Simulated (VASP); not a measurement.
# NbSb2: cell size against the level of theory, part 3 of 3

How close do the usual functionals, with and without dispersion, come to the cell of NbSb2? The start is a cell from a database of measured crystal structures.

VASP 6.6.1, plane waves and PAW; the level of theory is named at each step.

Still holding for the runs below: The k-mesh is coarse for a metal.

So far. Step 3 (Relaxation with PBEsol): It ends at 22.16 Å³/atom, -0.9 % from the start, with 0.05 GPa left. The conventional cell has a = 10.234, b = 3.615 and c = 8.308 Å. Step 4 (Relaxation with r2SCAN): It ends at 22.89 Å³/atom, +2.4 % from the start, with 0.02 GPa left. The conventional cell has a = 10.289, b = 3.677 and c = 8.398 Å.

## Step 5: Relaxation with r2SCAN + rVV10

This step: r2SCAN with rVV10; plane waves and PAW (Nb_sv, Sb) (VASP 6.6.1).

LUSE_VDW switches on a nonlocal correlation term for dispersion.

Contents of INCAR:

```
SYSTEM = NbSb2
PREC = Accurate
ENCUT = 520
EDIFF = 1E-06
NELM = 100
ISMEAR = -1
SIGMA = 0.05
LREAL = .FALSE.
ALGO = Normal
METAGGA = R2SCAN
LUSE_VDW = .TRUE.
IVDW_NL = 2
BPARAM = 11.95
CPARAM = 0.0093
LASPH = .TRUE.
NBANDS = 29
LORBIT = 11
LWAVE = .FALSE.
LCHARG = .FALSE.
KPAR = 4
IBRION = 2
NSW = 60
ISIF = 3
EDIFFG = -0.01
```

Contents of POSCAR:

```
NbSb2
1.0
    5.1195000000     -1.8159500000      0.0000000000
    5.1195000000      1.8159500000      0.0000000000
   -4.1753136159      0.0000000000      7.2114939651
Nb Sb
2 4
Direct
    0.8430000000      0.8430000000      0.3040000000
    0.1570000000      0.1570000000      0.6960000000
    0.1420000000      0.1420000000      0.0270000000
    0.8580000000      0.8580000000      0.9730000000
    0.5960000000      0.5960000000      0.3930000000
    0.4040000000      0.4040000000      0.6070000000
```

Contents of KPOINTS:

```
Automatic mesh
0
Gamma
6 6 3
0 0 0
```

The projector-augmented-wave data sets are Nb_sv and Sb (PBE family, release 64).

Launch:

```bash
> mpirun -np 4 vasp_std
```

Log:

```text
[banner, memory and clock lines left out]
running    4 mpi-ranks, on    1 nodes
[...]
|                                                                             |
|               ----> ADVICE to this user running VASP <----                  |
|                                                                             |
|     You have switched on vdW-DFT.                                           |
|     This routine was written and supplied by Jiri Klimes. We recommend      |
|     that you carefully read and cite the following publications:            |
|       J. Klimes, D.R. Bowler, A. Michelides                                 |
|          J. Phys.: Cond Matt. 22 022201 (2010)                              |
|       J. Klimes, D.R. Bowler, A. Michelides                                 |
|          Phys. Rev. B. 83, 195131 (2011)                                    |
|     and references therein.                                                 |
|                                                                             |

[...]
Total rVV10 correction in eV:      0.9266857    63.3121043
Total rVV10 correction in eV:      0.9266867    63.3121043
Total rVV10 correction in eV:      0.9266867    63.3121043
Total rVV10 correction in eV:      0.9266867    63.3121043
Total rVV10 correction in eV:      0.9266867    63.3121043
   1 F= -.15337243E+03 E0= -.15336946E+03  d E =-.153372E+03
[... from here on, the cycles between the ionic steps are left out ...]
   2 F= -.15340960E+03 E0= -.15340630E+03  d E =-.371749E-01
   3 F= -.15342222E+03 E0= -.15341901E+03  d E =-.497960E-01
   4 F= -.15344603E+03 E0= -.15344268E+03  d E =-.238060E-01
   5 F= -.15344626E+03 E0= -.15344290E+03  d E =-.240346E-01
   6 F= -.15345470E+03 E0= -.15345131E+03  d E =-.844651E-02
   7 F= -.15345513E+03 E0= -.15345176E+03  d E =-.887185E-02
   8 F= -.15345729E+03 E0= -.15345394E+03  d E =-.215647E-02
   9 F= -.15345731E+03 E0= -.15345396E+03  d E =-.218110E-02
  10 F= -.15345754E+03 E0= -.15345419E+03  d E =-.226725E-03
  11 F= -.15345757E+03 E0= -.15345422E+03  d E =-.259651E-03
  12 F= -.15345764E+03 E0= -.15345428E+03  d E =-.732489E-04
 trial-energy change:   -0.000073  1 .order   -0.000070   -0.000173    0.000033
 step:   0.8164(harm=  0.8164)  dis= 0.00064  next Energy=  -153.457643 (dE=-0.724E-04)
 reached required accuracy - stopping structural energy minimisation
```

Wall time 27 min (4 MPI ranks of AMD EPYC 9R45, shared host); peak memory 3 GiB.

OUTCAR, selected parts (step 5):

```text
  Total        0.0437259      0.0251292      0.0325083      0.0000000      0.0000000      0.0317325
  in kB        0.5147013      0.2957981      0.3826583      0.0000000      0.0000000      0.3735262
  external PRESSURE =       0.3977192 kB  Pullay stress =       0.0000000 kB

 POSITION                                       TOTAL-FORCE (eV/Angst)
 -----------------------------------------------------------------------------------
      7.41202      0.00000      2.23062         0.001478      0.000000      0.000390
     -1.33947      0.00000      5.00172        -0.001478      0.000000     -0.000390
      1.37830      0.00000      0.25612         0.004670      0.000000     -0.003970
      4.69425      0.00000      6.97622        -0.004670      0.000000      0.003970
      4.47869      0.00000      2.81409         0.000925      0.000000      0.003029
      1.59386      0.00000      4.41825        -0.000925      0.000000     -0.003029
 -----------------------------------------------------------------------------------
    total drift:                                0.000000     -0.000000      0.000000

  FREE ENERGIE OF THE ION-ELECTRON SYSTEM (eV)
  ---------------------------------------------------
  free  energy   TOTEN  =      -153.4576438252 eV

  energy  without entropy=     -153.4509138381  energy(sigma->0) =     -153.45427883

[... 2 parts as in an earlier step ...]

[... 2 further parts left out ...]
[key lines of the parts left out:]
E-fermi :   9.6980
```

Step by step:

```tsv
step	energy less that of the first step (eV)	largest force (eV/Å)	pressure (GPa)	volume (Å³)
1	0.0000	0.7612	1.86	134.09
2	-0.0372	0.2403	-2.45	139.19
3	-0.0498	0.3634	-1.09	137.41
4	-0.0736	0.1526	0.26	135.98
5	-0.0738	0.1644	0.41	135.83
6	-0.0823	0.1040	-0.06	136.40
7	-0.0827	0.0872	-0.19	136.57
8	-0.0849	0.0419	0.06	136.18
9	-0.0849	0.0372	0.09	136.13
10	-0.0851	0.0120	-0.13	136.33
11	-0.0851	0.0069	-0.08	136.28
12	-0.0852	0.0061	0.04	136.11
```

```tsv
cell as run	before	after	change
a (Å)	5.432	5.451	+0.4 %
b (Å)	5.432	5.451	+0.4 %
c (Å)	8.333	8.374	+0.5 %
α (°)	118.18	118.24	+0.1 %
β (°)	118.18	118.24	+0.1 %
γ (°)	39.06	39.24	+0.5 %
volume (Å³/atom)	22.35	22.69	+1.5 %
```

The atoms that moved most (Å, as changes of fractional coordinates times the final cell):

```tsv
atom	dx	dy	dz	length
Sb4	-0.033	0.000	-0.062	0.071
Sb3	0.033	0.000	0.062	0.071
Nb1	0.031	0.000	0.039	0.050
Nb2	-0.031	0.000	-0.039	0.050
Sb6	-0.007	0.000	0.025	0.026
Sb5	0.007	0.000	-0.025	0.026
```

The relaxed structure:

```
Nb Sb
1.0
     5.13493   -1.83048   -0.00686
     5.13493    1.83048   -0.00686
    -4.19731    0.00000    7.24606
Nb Sb
2 4
Direct
  0.84820 0.84820 0.30944
  0.15180 0.15180 0.69056
  0.14877 0.14877 0.03563
  0.85123 0.85123 0.96437
  0.59528 0.59528 0.38949
  0.40472 0.40472 0.61051
```

It ends at 22.69 Å³/atom, +1.5 % from the start, with 0.04 GPa left. The conventional cell has a = 10.270, b = 3.661 and c = 8.374 Å. Against plain r2SCAN, the dispersion term moves a by -0.2 %, b by -0.4 % and c by -0.3 %.

## Step 6: Relaxation with SCAN

This step: SCAN; plane waves and PAW (Nb_sv, Sb) (VASP 6.6.1).

SCAN adds the kinetic-energy density; it is numerically more delicate than r2SCAN.

INCAR: that of step 5 with these lines changed.

```diff
@@ -9,7 +9,3 @@
 ALGO = Normal
-METAGGA = R2SCAN
-LUSE_VDW = .TRUE.
-IVDW_NL = 2
-BPARAM = 11.95
-CPARAM = 0.0093
+METAGGA = SCAN
 LASPH = .TRUE.
```

POSCAR is that of step 5.

KPOINTS is that of step 5.

Launch:

```bash
> mpirun -np 4 vasp_std
```

Log:

```text
[... set-up lines as in an earlier step ...]
 entering main loop
       N       E                     dE             d eps       ncg     rms          rms(c)
DAV:   1     0.267019158392E+03    0.26702E+03   -0.21433E+04  1980   0.149E+03
DAV:   2    -0.185941605871E+03   -0.45296E+03   -0.43931E+03  2540   0.470E+02
DAV:   3    -0.226432472120E+03   -0.40491E+02   -0.39458E+02  3128   0.120E+02
DAV:   4    -0.231694017003E+03   -0.52615E+01   -0.52135E+01  3318   0.367E+01
[...]
DAV:  12    -0.217270828733E+03   -0.11241E-05   -0.86112E-04  2875   0.221E-01    0.325E-02
DAV:  13    -0.217270831457E+03   -0.27234E-05   -0.86752E-05  2648   0.733E-02    0.104E-02
DAV:  14    -0.217270832075E+03   -0.61803E-06   -0.90122E-06  2849   0.251E-02
   1 F= -.21727083E+03 E0= -.21726775E+03  d E =-.217271E+03
[... from here on, the cycles between the ionic steps are left out ...]
   2 F= -.21733255E+03 E0= -.21732953E+03  d E =-.617196E-01
   3 F= -.21733261E+03 E0= -.21732959E+03  d E =-.617773E-01
   4 F= -.21735165E+03 E0= -.21734857E+03  d E =-.190443E-01
   5 F= -.21735168E+03 E0= -.21734859E+03  d E =-.190668E-01
   6 F= -.21736109E+03 E0= -.21735796E+03  d E =-.941571E-02
   7 F= -.21736110E+03 E0= -.21735796E+03  d E =-.942117E-02
   8 F= -.21736420E+03 E0= -.21736121E+03  d E =-.310358E-02
   9 F= -.21736427E+03 E0= -.21736131E+03  d E =-.317686E-02
  10 F= -.21736462E+03 E0= -.21736168E+03  d E =-.348542E-03
 trial-energy change:   -0.000349  1 .order   -0.000351   -0.000635   -0.000068
 step:   1.1437(harm=  1.1437)  dis= 0.00214  next Energy=  -217.364629 (dE=-0.355E-03)
 reached required accuracy - stopping structural energy minimisation
```

Wall time 12 min (4 MPI ranks); peak memory 1.5 GiB; 49 min of CPU time.

OUTCAR, selected parts (step 6):

```text
  Total       -0.0037387     -0.0540374      0.0346380      0.0000000      0.0000000      0.0516089
  in kB       -0.0444076     -0.6418511      0.4114267      0.0000000      0.0000000      0.6130053
  external PRESSURE =      -0.0916107 kB  Pullay stress =       0.0000000 kB

 POSITION                                       TOTAL-FORCE (eV/Angst)
 -----------------------------------------------------------------------------------
      7.40327      0.00000      2.21648         0.004429      0.000000     -0.000832
     -1.34801      0.00000      4.97476        -0.004429      0.000000      0.000832
      1.38283      0.00000      0.25801         0.002248      0.000000     -0.003527
      4.67242      0.00000      6.93322        -0.002248      0.000000      0.003527
      4.47114      0.00000      2.79061         0.002881      0.000000     -0.000948
      1.58411      0.00000      4.40063        -0.002881      0.000000      0.000948
 -----------------------------------------------------------------------------------
    total drift:                               -0.000000     -0.000000      0.000000

  FREE ENERGIE OF THE ION-ELECTRON SYSTEM (eV)
  ---------------------------------------------------
  free  energy   TOTEN  =      -217.3646227464 eV

  energy  without entropy=     -217.3587365509  energy(sigma->0) =     -217.36167965

[... 2 parts as in an earlier step ...]

[... 2 further parts left out ...]
[key lines of the parts left out:]
E-fermi :   9.7526
```

It ends at 22.48 Å³/atom, +0.6 % from the start, with -0.01 GPa left. The conventional cell has a = 10.255, b = 3.651 and c = 8.349 Å.

## Step 7: The cells as a table

This step: relaxed cells at several levels; plane waves and PAW (VASP 6.6.1).

No new run; the numbers come from the runs before.

Lengths are those of the conventional cell; cost is the wall time of each run, as given at its step, times its ranks, without the set-up around it. Results by level, by row:

```tsv
level	volume (Å³/atom)	change from the start (%)	a (Å)	b (Å)	c (Å)	cost (core minutes)
LDA	21.86	-2.2	10.18	3.601	8.267	14.9
PBEsol	22.16	-0.9	10.23	3.615	8.308	11.9
r2SCAN	22.89	2.4	10.29	3.677	8.398	64
r2SCAN + rVV10	22.69	1.5	10.27	3.661	8.374	107
SCAN	22.48	0.6	10.26	3.651	8.349	49.1
```

## Step 8: Results

```yaml
volume_lda: 21.86 Å³/atom
volume_pbesol: 22.16 Å³/atom
volume_r2scan: 22.89 Å³/atom
volume_r2scan_rvv10: 22.69 Å³/atom
volume_scan: 22.48 Å³/atom
```

In words: For NbSb2 the levels give volumes between 21.86 Å³/atom (LDA) and 22.89 Å³/atom (r2SCAN), a spread of 4.7 %, while the cost of the finished runs spans a factor of 9.0. Against the volume of the start, a cell from experiment, SCAN comes nearest (+0.6 %) and r2SCAN lies farthest (+2.4 %); thermal expansion is in that cell alone. Within 2 % of it: PBEsol, r2SCAN + rVV10 and SCAN. The costs hold the number of ionic steps as well as the price of the functional. Against the listed lengths the levels give a from -0.5 % to +0.5 %, b from -0.9 % to +1.2 % and c from -0.8 % to +0.8 %. Adding rVV10 to r2SCAN changes the volume by -0.9 % (a by -0.2 %, b by -0.4 % and c by -0.3 %). Within 0.02 Å all end in space group C2/m; the runs can't lower the symmetry of the start. The k-sampling is coarse for a metal, so the Fermi level, pressures and the shape of the cell carry errors. Each is a single relaxation on the plane waves of the start cell, so larger changes of volume carry a basis-set error that was not tested here. Zero-point and thermal expansion are not included.

[Lines on the potential files, build, host, timing and source positions are cut from VASP's logs without a mark.]

[Logs are printed without paths, hosts, clocks, repeated set-up lines and the standing remarks that a program may print on its own settings, such as how far it seeks lower states.]

[Hosts, paths, dates, database ids (printed as entryN), source tags and the programs' standing remarks are cut or masked in the printed files.]

[A measured line is paired with the nearest computed mode of its activity, which favours agreement.]

[In band tables of VASP the shares of atoms and orbitals are scaled to a sum of 1 inside the atoms' spheres.]
